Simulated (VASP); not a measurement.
A run of VASP 6.6.1 is set up as follows.

File INCAR:

```
SYSTEM = Sn8Au7
PREC = Accurate
ENCUT = 520
EDIFF = 1E-6
ISMEAR = 0
SIGMA = 0.1
LREAL = Auto
LASPH = .TRUE.
NELM = 60
ALGO = Fast
ISIF = 2
LWAVE = .FALSE.
LCHARG = .FALSE.
GGA = PE
NBANDS = 108
```

Contents of KPOINTS:

```
Automatic mesh
0
G
  2 2 3
  0 0 0
```

The input POSCAR:

```
Sn8Au7
1.0
    4.2908423200      7.4319569100      0.0000000000
   -4.2908423200      7.4319569100      0.0000000000
    0.0000000000      0.0000000000      5.4824140000
Au Sn
7 8
Direct
   -0.0009832977      0.5008445112     -0.1534778293
    0.0101521162      0.9953246499      0.0048566197
    0.0117163144      0.9945823080      0.4952061264
    0.4933563462      0.5119783309      0.0048513301
    0.4926564621      0.5135407065      0.4952004719
    0.4934920121      0.9952697143      0.0048478645
    0.4927778761      0.9944243687      0.4951973711
    0.1408582114      0.2172965831      0.2542266965
    0.3483559124      0.3261369649      0.7411125829
    0.1407500252      0.6426803782      0.2542334453
    0.3323641353      0.8341889146      0.7580266649
    0.6656934156      0.1675194347      0.2443432765
    0.8242897362      0.3262201637      0.7412243949
    0.7154670041      0.6425792174      0.2542172116
    0.8244089891      0.8501943692      0.7411873675
```

Potentials or basis: VASP PAW PBE potentials, release 64 (Au, Sn_d).

Command:

```console
$ cat potpaw_PBE.64/Au/POTCAR potpaw_PBE.64/Sn_d/POTCAR > POTCAR
$ mpirun -np 1 vasp_std > vasp.out
```

(1) Predict the largest force.

(2) What does it give for the band gap on the k mesh?

(3) Predict the pressure.

Results:

(1) 0.899 eV/Å.

(2) none (metal or under the smearing width).

(3) 4.3 GPa.

Caveat: the k mesh is coarse (spacing up to 0.42 Å⁻¹), so the values aren't converged.

The PBE single point behind this (15 atoms in its input) needed 6.2 min (wall time) on one MPI rank of Intel Xeon Platinum 8488C (Sapphire Rapids). The host was shared with other jobs, which can slow a run.
